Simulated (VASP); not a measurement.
**Vibrations of K2TiF6 at several levels of theory**

How much do the zone-centre frequencies of K2TiF6 depend on the functional? The starting structure is a measured crystal structure from the Crystallography Open Database.

Method: Kohn-Sham DFT with plane waves and PAW; LDA, PBEsol, PBE, PBEsol + D3(BJ) and r2SCAN, in VASP 6.6.1.

## 1. The starting structure

Symmetry: P-3m1, No. 164, trigonal system. The conventional cell has a = 5.715 Å, b = 5.715 Å, c = 4.656 Å, α = 90.00°, β = 90.00°, γ = 120.00°. Nearest to Ti lie 6 F at 1.92 Å. K has 12 F at 2.75 to 3.08 Å nearest. Nearest to F lie 1 Ti at 1.92 Å and 4 K at 2.75 to 3.08 Å. Farther neighbours and most contacts between anions are not listed.

## 2. Modes with LDA

LDA, the lowest rung, knows the local density alone. The cell comes from a relaxation at this level, not shown (118.44 Å³).

INCAR reads:

```
SYSTEM = K2TiF6
PREC = Accurate
ENCUT = 520
EDIFF = 1E-08
NELM = 100
ISMEAR = 0
SIGMA = 0.03
LREAL = .FALSE.
ALGO = Normal
GGA = CA
NBANDS = 45
LASPH = .TRUE.
LORBIT = 11
LWAVE = .FALSE.
LCHARG = .FALSE.
KPAR = 16
IBRION = 6
NFREE = 2
POTIM = 0.015
NSW = 1
ISIF = 2
```

POSCAR reads:

```
K2TiF6
1.0
    5.5506589853      0.0000000000      0.0000000000
   -2.7753294927      4.8070116890      0.0000000000
    0.0000000000      0.0000000000      4.4387935366
Ti K F
1 2 6
Direct
    0.0000000000      0.0000000000      0.0000000000
    0.6666666667      0.3333333333      0.2951025822
    0.3333333333      0.6666666667      0.7048974178
    0.8389698239      0.6779396479      0.7675429836
    0.3220603521      0.1610301761      0.7675429836
    0.8389698239      0.1610301761      0.7675429836
    0.6779396479      0.8389698239      0.2324570164
    0.1610301761      0.3220603521      0.2324570164
    0.1610301761      0.8389698239      0.2324570164
```

KPOINTS reads:

```
Automatic mesh
0
Gamma
6 6 6
0 0 0
```

PAW data sets: Ti_sv, K_sv and F (LDA family, release 64).

On the command line:

```bash
mpirun -np 16 vasp_std
```

What it wrote:

```text
[banner, memory and clock lines left out]
running   16 mpi-ranks, on    1 nodes
 distrk:  each k-point on    1 cores,   16 groups
 distr:  one band on    1 cores,    1 groups

 POSCAR found type information on POSCAR TiK F
 POSCAR found :  3 types and       9 ions
|                                                                             |
|           W    W    AA    RRRRR   N    N  II  N    N   GGGG   !!!           |
|           W    W   A  A   R    R  NN   N  II  NN   N  G    G  !!!           |
|           W    W  A    A  R    R  N N  N  II  N N  N  G       !!!           |
|           W WW W  AAAAAA  RRRRR   N  N N  II  N  N N  G  GGG   !            |
|           WW  WW  A    A  R   R   N   NN  II  N   NN  G    G                |
|           W    W  A    A  R    R  N    N  II  N    N   GGGG   !!!           |
|                                                                             |
|     For optimal performance we recommend to set                             |
|       NCORE = 2 up to number-of-cores-per-socket                            |
|     NCORE specifies how many cores store one orbital (NPAR=cpu/NCORE).      |
|     This setting can greatly improve the performance of VASP for DFT.       |
|     The default, NCORE=1 might be grossly inefficient on modern             |
|     multi-core architectures or massively parallel machines. Do your        |
|     Unfortunately you need to use the default for GW and RPA                |
|     calculations (for HF NCORE is supported but not extensively tested      |
|     yet).                                                                   |
|                                                                             |

 LDA part: xc-table for (Slater(with rela. corr.)+CA(PZ))
 , standard interpolation
 POSCAR, INCAR and KPOINTS ok, starting setup
 FFT: planning ... GRIDC
 FFT: planning ... GRID_SOFT
 FFT: planning ... GRID
 WAVECAR not read
 entering main loop
       N       E                     dE             d eps       ncg     rms          rms(c)
DAV:   1     0.829912765216E+03    0.82991E+03   -0.38477E+04  3060   0.167E+03
DAV:   2     0.255921787639E+02   -0.80432E+03   -0.77614E+03  3519   0.496E+02
DAV:   3    -0.595749299446E+02   -0.85167E+02   -0.84716E+02  3582   0.165E+02
DAV:   4    -0.637228457500E+02   -0.41479E+01   -0.41373E+01  4888   0.339E+01
DAV:   5    -0.638831818719E+02   -0.16034E+00   -0.16023E+00  4480   0.545E+00    0.242E+01
DAV:   6    -0.544177748351E+02    0.94654E+01   -0.32926E+01  4237   0.603E+01    0.795E+00
DAV:   7    -0.546792883138E+02   -0.26151E+00   -0.57803E+00  3862   0.138E+01    0.731E+00
DAV:   8    -0.546279335360E+02    0.51355E-01   -0.61042E-01  4257   0.714E+00    0.163E+00
DAV:   9    -0.546116015581E+02    0.16332E-01   -0.12142E-01  4015   0.301E+00    0.115E+00
DAV:  10    -0.546020441429E+02    0.95574E-02   -0.76917E-02  4072   0.156E+00    0.451E-01
DAV:  11    -0.546006096506E+02    0.14345E-02   -0.12035E-02  4524   0.104E+00    0.186E-01
DAV:  12    -0.546000505988E+02    0.55905E-03   -0.23684E-03  3937   0.511E-01    0.797E-02
DAV:  13    -0.546000136607E+02    0.36938E-04   -0.53831E-04  3745   0.121E-01    0.141E-02
DAV:  14    -0.546000149004E+02   -0.12397E-05   -0.17290E-05  4491   0.230E-02    0.717E-03
DAV:  15    -0.546000146653E+02    0.23509E-06   -0.42638E-06  3992   0.133E-02    0.588E-03
DAV:  16    -0.546000142208E+02    0.44442E-06   -0.76274E-07  4056   0.109E-02    0.621E-04
DAV:  17    -0.546000142253E+02   -0.44702E-08   -0.55351E-08  3696   0.124E-03
   1 F= -.54600014E+02 E0= -.54600014E+02  d E =-.332843E-12
[... from here on, the cycles between the ionic steps are left out ...]
   2 F= -.54596323E+02 E0= -.54596323E+02  d E =-.404701E-11
   3 F= -.54596323E+02 E0= -.54596323E+02  d E =-.403120E-11
   4 F= -.54597071E+02 E0= -.54597071E+02  d E =-.222371E-11
   5 F= -.54597071E+02 E0= -.54597071E+02  d E =-.222543E-11
   6 F= -.54599727E+02 E0= -.54599727E+02  d E =-.394881E-12
   7 F= -.54599727E+02 E0= -.54599727E+02  d E =-.389842E-12
   8 F= -.54599790E+02 E0= -.54599790E+02  d E =-.142039E-13
   9 F= -.54599808E+02 E0= -.54599808E+02  d E =-.618599E-11
  10 F= -.54599689E+02 E0= -.54599689E+02  d E =-.388551E-12
  11 F= -.54599689E+02 E0= -.54599689E+02  d E =-.388444E-12
  12 F= -.54598601E+02 E0= -.54598601E+02  d E =-.238033E-12
  13 F= -.54598683E+02 E0= -.54598683E+02  d E =-.100467E-11
  14 F= -.54599096E+02 E0= -.54599096E+02  d E =-.157578E-11
 Finite differences progress:
  Degree of freedom:   7/  7
  Displacement:        1/  2
  Total:              13/ 14
 bond charge predicted
       N       E                     dE             d eps       ncg     rms          rms(c)
DAV:   1    -0.545938968837E+02    0.51988E-02   -0.50786E+00  6120   0.115E+01    0.229E-01
DAV:   2    -0.545994956390E+02   -0.55988E-02   -0.63030E-02  6790   0.135E+00    0.212E-01
DAV:   3    -0.545993184929E+02    0.17715E-03   -0.13112E-03  9280   0.195E-01    0.124E-01
DAV:   4    -0.545991533480E+02    0.16514E-03   -0.39659E-04  7064   0.141E-01    0.373E-02
DAV:   5    -0.545991535639E+02   -0.21588E-06   -0.10988E-04  6800   0.720E-02    0.118E-02
DAV:   6    -0.545991532502E+02    0.31364E-06   -0.12394E-05  8200   0.255E-02    0.768E-03
DAV:   7    -0.545991526677E+02    0.58249E-06   -0.15055E-06  7840   0.892E-03    0.394E-03
DAV:   8    -0.545991525363E+02    0.13142E-06   -0.11297E-06  6800   0.690E-03    0.769E-04
DAV:   9    -0.545991525392E+02   -0.29286E-08   -0.10379E-07  6960   0.220E-03    0.494E-04
DAV:  10    -0.545991525398E+02   -0.59026E-09   -0.12003E-08  4136   0.856E-04
  15 F= -.54599153E+02 E0= -.54599153E+02  d E =-.132028E-12
 Finite differences progress:
  Degree of freedom:   7/  7
  Displacement:        2/  2
  Total:              14/ 14
```

Wall time 3.9 min (16 MPI ranks of Intel Xeon 6975P-C (Granite Rapids), shared host); peak memory 14 GiB.

Lines that name or quote the potential files are left out of all logs, and their timing lines are given in words.

(Part 1 of 4 ends here.)

[Lines on the potential files, build, host, timing and source positions are cut from VASP's logs without a mark.]

[Logs are printed without paths, hosts, clocks, repeated set-up lines and the standing remarks that a program may print on its own settings, such as how far it seeks lower states.]

[Hosts, paths, dates, database ids (printed as entryN), source tags and the programs' standing remarks are cut or masked in the printed files.]
